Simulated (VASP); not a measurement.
A run of VASP 6.6.1:

File INCAR:

```
PREC = Accurate
ENCUT = 520
EDIFF = 1E-6
ISMEAR = 1
SIGMA = 0.1
LREAL = False
LASPH = True
NELM = 60
ALGO = Normal
ISIF = 2
LWAVE = False
LCHARG = True
GGA = PE
IVDW = 13
LELF = True
LVHAR = True
NBANDS = 29
```

KPOINTS

```
regular mesh
0
Gamma
  4 4 4
```

POSCAR

```
Sr3Hg
1.0
    5.5130000000      0.0000000000      0.0000000000
    0.0000000000      5.5130000000      0.0000000000
    0.0000000000      0.0000000000      5.5130000000
Sr Hg
3 1
Direct
    0.5000000000      0.5000000000      0.0000000000
    0.5000000000      0.0000000000      0.5000000000
    0.0000000000      0.5000000000      0.5000000000
    0.0000000000      0.0000000000      0.0000000000
```

Potentials or basis: VASP PAW PBE potentials, release 64 (Sr_sv, Hg).

The run is started by

```bash
$ cat potpaw_PBE.64/Sr_sv/POTCAR potpaw_PBE.64/Hg/POTCAR > POTCAR
$ mpirun -np 1 vasp_std > vasp.out
```

Hardware: 1 thread of Intel(R) Xeon(R) Platinum 8559C (Emerald Rapids), with other jobs on the host.

Problem. How long does it take, and how much memory?

Solution. It took 64 s on 1 thread of Intel(R) Xeon(R) Platinum 8559C (Emerald Rapids), with other jobs on the host, peak memory 0.25 GiB. Counts: scf iterations 13, k points 10.
